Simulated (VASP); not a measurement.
# GdPb7F16 (a cell with a defect) in VASP: single point with PBE

Aim: the single point of GdPb7F16 (a cell with a defect) with PBE.

All numbers are computed with VASP 6.6.1; they aren't measurements. Logs are shortened: lines on timing, memory, paths and dates and some standing lists are left out, and cuts for length are marked.

## (1) The cell of the first run

The cell holds a defect, 24 atoms: a = 8.366 Å, b = 8.366 Å, c = 8.366 Å, α = 60.00°, β = 60.00°, γ = 60.00°.

## (2) Single point, PBE, collinear spin, ferromagnetic start

Input file INCAR:

```
PREC = Accurate
ENCUT = 520
EDIFF = 1E-6
ISMEAR = -1
SIGMA = 0.01
LREAL = Auto
LASPH = True
NELM = 150
ALGO = Normal
ISIF = 2
LWAVE = False
LCHARG = True
ISPIN = 2
MAGMOM = 7 0 0 0 0 0 0 0 0 0 0 0 0 0 0 0 0 0 0 0 0 0 0 0
LORBIT = 11
LMAXMIX = 6
GGA = PE
LELF = True
LVHAR = True
NELECT = 227.0
NBANDS = 136
```

Input file KPOINTS:

```
regular mesh
0
Gamma
  3 3 3
```

Input file POSCAR:

```
GdPb7F16
1.0
    0.0000000000      5.9158968646      5.9158968646
    5.9158968646      0.0000000000      5.9158968646
    5.9158968646      5.9158968646      0.0000000000
Gd Pb F
1 7 16
Direct
    0.0000000000      0.0000000000      0.0000000000
    0.0000000000      0.0000000000      0.5000000000
    0.0000000000      0.5000000000      0.0000000000
    0.0000000000      0.5000000000      0.5000000000
    0.5000000000      0.0000000000      0.0000000000
    0.5000000000      0.0000000000      0.5000000000
    0.5000000000      0.5000000000      0.0000000000
    0.5000000000      0.5000000000      0.5000000000
    0.3728003559      0.3728003559      0.3728003559
    0.3728003559      0.3728003559      0.8815989322
    0.3728003559      0.8815989322      0.3728003559
    0.3466377060      0.8844540980      0.8844540980
    0.8815989322      0.3728003559      0.3728003559
    0.8844540980      0.3466377060      0.8844540980
    0.8844540980      0.8844540980      0.3466377060
    0.8844540980      0.8844540980      0.8844540980
    0.1155459020      0.1155459020      0.1155459020
    0.1155459020      0.1155459020      0.6533622940
    0.1155459020      0.6533622940      0.1155459020
    0.1184010678      0.6271996441      0.6271996441
    0.6533622940      0.1155459020      0.1155459020
    0.6271996441      0.1184010678      0.6271996441
    0.6271996441      0.6271996441      0.1184010678
    0.6271996441      0.6271996441      0.6271996441
```

Potentials or basis: VASP PAW PBE potentials, release 64 (Gd, Pb_d, F).

The run is started by

```console
$ cat potpaw_PBE.64/Gd/POTCAR potpaw_PBE.64/Pb_d/POTCAR potpaw_PBE.64/F/POTCAR > POTCAR
$ mpirun -np 1 vasp_std > vasp.out
```

OUTCAR:

```text
PREC = Accurate
   ENCUT = 520
   EDIFF = 1E-6
   ISMEAR = -1
   LREAL = Auto
   LASPH = True
   NELM = 150
   ISIF = 2
   ISPIN = 2
   LORBIT = 11
   GGA = PE
   NELECT = 227.0

 ion  position               nearest neighbor table
   1  0.000  0.000  0.000-  12 2.37  14 2.37  15 2.37  16 2.37  17 2.37  18 2.37  19 2.37  21 2.37

   2  0.000  0.000  0.500-  11 2.55  13 2.55  20 2.55  22 2.55  17 2.63  18 2.63  15 2.63  16 2.63

   3  0.000  0.500  0.000-  10 2.55  23 2.55  20 2.55  13 2.55  17 2.63  19 2.63  14 2.63  16 2.63
[... 13 lines left out ...]
  11  0.373  0.882  0.373-   2 2.55   5 2.55   6 2.55   8 2.61
  12  0.347  0.884  0.884-   1 2.37   5 2.63   6 2.63   7 2.63
  13  0.882  0.373  0.373-   2 2.55   3 2.55   4 2.55   8 2.61
  14  0.884  0.347  0.884-   1 2.37   3 2.63   4 2.63   7 2.63
[... 8 lines left out ...]
  23  0.627  0.627  0.118-   3 2.55   5 2.55   7 2.55   8 2.61
  24  0.627  0.627  0.627-   4 2.55   6 2.55   7 2.55   8 2.61

  LATTYP: Found a face centered cubic cell.
 ALAT       =    11.8317937292

  Lattice vectors:

 A1 = (   0.0000000000,   5.9158968646,   5.9158968646)
 A2 = (   5.9158968646,   0.0000000000,   5.9158968646)
 A3 = (   5.9158968646,   5.9158968646,   0.0000000000)

Analysis of symmetry for initial positions (statically):
=====================================================================
 Subroutine PRICEL returns:
 Original cell was already a primitive cell.

 Routine SETGRP: Setting up the symmetry group for a
 face centered cubic supercell.

 Subroutine GETGRP returns: Found 48 space group operations
 (whereof 48 operations were pure point group operations)
 out of a pool of 48 trial point group operations.

The static configuration has the point symmetry O_h .

Analysis of symmetry for dynamics (positions and initial velocities):
=====================================================================
 Subroutine PRICEL returns:
 Original cell was already a primitive cell.

 Routine SETGRP: Setting up the symmetry group for a
 face centered cubic supercell.

 Subroutine GETGRP returns: Found 48 space group operations
 (whereof 48 operations were pure point group operations)
 out of a pool of 48 trial point group operations.

The dynamic configuration has the point symmetry O_h .
[... 175 lines left out ...]

 Free energy of the ion-electron system (eV)
  ---------------------------------------------------
  ext. energy  EPLUGINS =         0.00000000
  ---------------------------------------------------
  free energy    TOTEN  =      -132.79259083 eV

  energy without entropy =     -132.79259083  energy(sigma->0) =     -132.79259083

 E-fermi :   1.8095     XC(G=0):  -9.3886

 val. band max:        1.4778474595   @ k =   0.0000   0.0000   0.0000
 cond. band min:       5.0700829329   @ k =   0.0000   0.0000   0.0000
 fundamental gap:      3.5922354733
 Fermi energy:         1.8095371750

 spin component 1

 k-point     1 :       0.0000    0.0000    0.0000
  band No.  band energies     occupation
      1     -40.8064      1.00000
      2     -19.8731      1.00000
      3     -19.8731      1.00000
      4     -19.8731      1.00000
      5     -19.5310      1.00000
      6     -19.2651      1.00000
[... 501 lines left out ...]
    124       7.5903      0.00000
    125       7.6573      0.00000
 Fermi energy:         1.8095371750

 spin component 2

 k-point     1 :       0.0000    0.0000    0.0000
  band No.  band energies     occupation
      1     -37.6966      1.00000
      2     -19.5857      1.00000
      3     -19.5857      1.00000
      4     -19.5857      1.00000
      5     -19.5188      1.00000
      6     -19.2608      1.00000
[... 501 lines left out ...]
    124       7.6100      0.00000
    125       7.6748      0.00000
 [bands above 125 left out]

------------------------ aborting loop because EDIFF is reached ----------------------------------------

  FORCE on cell =-STRESS in cart. coord.  units (eV):
  Direction    XX          YY          ZZ          XY          YZ          ZX
  --------------------------------------------------------------------------------------
  -------------------------------------------------------------------------------------
  Total       -5.7370665     -5.7370665     -5.7370665      0.0000000      0.0000000      0.0000000
  in kB      -22.1977362    -22.1977362    -22.1977362      0.0000000      0.0000000      0.0000000
  external PRESSURE =     -22.1977362 kB  Pullay stress =       0.0000000 kB

 VOLUME and BASIS-vectors are now :
 -----------------------------------------------------------------------------
  energy-cutoff  :      520.00
  volume of cell :      414.09
      direct lattice vectors                 reciprocal lattice vectors
     0.000000000  5.915896865  5.915896865    -0.084518039  0.084518039  0.084518039
     5.915896865  0.000000000  5.915896865     0.084518039 -0.084518039  0.084518039
     5.915896865  5.915896865  0.000000000     0.084518039  0.084518039 -0.084518039

 POSITION                                       TOTAL-FORCE (eV/Angst)
 -----------------------------------------------------------------------------------
      0.00000      0.00000      0.00000         0.000000      0.000000      0.000000
      2.95795      2.95795      0.00000         0.000000     -0.000000     -0.000000
      2.95795      0.00000      2.95795         0.000000      0.000000      0.000000
      5.91590      2.95795      2.95795         0.000000      0.000000     -0.000000
      0.00000      2.95795      2.95795         0.000000     -0.000000     -0.000000
      2.95795      5.91590      2.95795         0.000000     -0.000000     -0.000000
[... 16 lines left out ...]
      4.41090      4.41090      7.42090         0.001646      0.001646     -0.001646
      7.42090      7.42090      7.42090        -0.001646     -0.001646     -0.001646
 -----------------------------------------------------------------------------------
    total drift:                                0.000000      0.000000      0.000000

  FREE ENERGIE OF THE ION-ELECTRON SYSTEM (eV)
  ---------------------------------------------------
  free  energy   TOTEN  =      -132.7925908310 eV

  energy  without entropy=     -132.7925908310  energy(sigma->0) =     -132.79259083

 total charge

# of ion       s       p       d       f       tot
--------------------------------------------------
    1        2.013   5.660   0.322   7.026  15.021
    2        1.550   0.267   9.862   0.000  11.679
    3        1.550   0.267   9.862   0.000  11.679
    4        1.550   0.267   9.862   0.000  11.679
    5        1.550   0.267   9.862   0.000  11.679
    6        1.550   0.267   9.862   0.000  11.679
[... 16 lines left out ...]
   23        1.742   4.319   0.000   0.000   6.061
   24        1.742   4.319   0.000   0.000   6.061
--------------------------------------------------
tot         40.711  76.765  69.354   7.026 193.856

 magnetization (x)

# of ion       s       p       d       f       tot
--------------------------------------------------
    1       -0.010  -0.090   0.023   6.864   6.787
    2        0.000   0.000  -0.000   0.000   0.000
    3        0.000   0.000  -0.000   0.000   0.000
    4        0.000   0.000  -0.000   0.000   0.000
    5        0.000   0.000  -0.000   0.000   0.000
    6        0.000   0.000  -0.000   0.000   0.000
[... 16 lines left out ...]
   23        0.000   0.000   0.000   0.000   0.000
   24        0.000   0.000   0.000   0.000   0.000
--------------------------------------------------
tot         -0.010  -0.074   0.023   6.864   6.803
```

OSZICAR:

```text
N       E                     dE             d eps       ncg     rms          rms(c)
DAV:   1     0.349675142873E+04    0.34968E+04   -0.10476E+05  3368   0.469E+03
DAV:   2     0.731168239395E+03   -0.27656E+04   -0.25440E+04  3400   0.103E+03
DAV:   3    -0.321762924364E+02   -0.76334E+03   -0.69641E+03  3216   0.383E+02
[... 10 lines left out ...]
DAV:  14    -0.132792063333E+03   -0.55454E-03   -0.58610E-04  3608   0.193E-01    0.249E-01
DAV:  15    -0.132792364972E+03   -0.30164E-03   -0.37818E-04  3256   0.161E-01    0.161E-01
DAV:  16    -0.132792543632E+03   -0.17866E-03   -0.92896E-05  3184   0.106E-01    0.153E-01
DAV:  17    -0.132792583477E+03   -0.39844E-04   -0.63992E-05  3360   0.489E-02    0.106E-01
DAV:  18    -0.132792590107E+03   -0.66299E-05   -0.20534E-05  3296   0.167E-02    0.102E-01
DAV:  19    -0.132792590831E+03   -0.72417E-06   -0.75532E-07  1616   0.759E-03
   1 F= -.13279259E+03 E0= -.13279259E+03  d E =-.490139E-15  mag=     7.0000
```

Run time: 12 min. Hardware: 1 thread of Intel Xeon 6975P-C (Granite Rapids), shared host; peak memory 0.93 GiB.

What came out:

* Free energy: -132.7926 eV
* Largest force: 0.016 eV/Å
* Net moment: 7.00 μB per cell
* Site moments: Gd +6.79; Pb +0.00, -0.00; F +0.00 μB
* Valence electrons inside the program's atomic spheres: Gd 15.02; Pb 11.68, 11.67; F 6.06, 6.08

Forces on the atoms (eV/Å):
```
Gd   0.000  0.000  0.000
Pb   0.000  0.000  0.000
Pb   0.000  0.000  0.000
Pb   0.000  0.000  0.000
Pb   0.000  0.000  0.000
Pb   0.000  0.000  0.000
Pb   0.000  0.000  0.000
Pb   0.000  0.000  0.000
F    0.002  0.002  0.002
F   -0.002 -0.002  0.002
F   -0.002  0.002 -0.002
F   -0.009  0.009  0.009
F    0.002 -0.002 -0.002
F    0.009 -0.009  0.009
F    0.009  0.009 -0.009
F   -0.009 -0.009 -0.009
F    0.009  0.009  0.009
F   -0.009 -0.009  0.009
F   -0.009  0.009 -0.009
F   -0.002  0.002  0.002
F    0.009 -0.009 -0.009
F    0.002 -0.002  0.002
F    0.002  0.002 -0.002
F   -0.002 -0.002 -0.002
```

Caveat: the cell carries a net charge on a neutralising background, which shifts energy and pressure; the cell is charged against a uniform background, so pressure and absolute levels hang on convention; spin-orbit coupling is left out, which moves the levels of the heavy elements; without U or exact exchange the f levels are misplaced, which can shift volumes. The state reached can hang on the start; a lower one may exist.
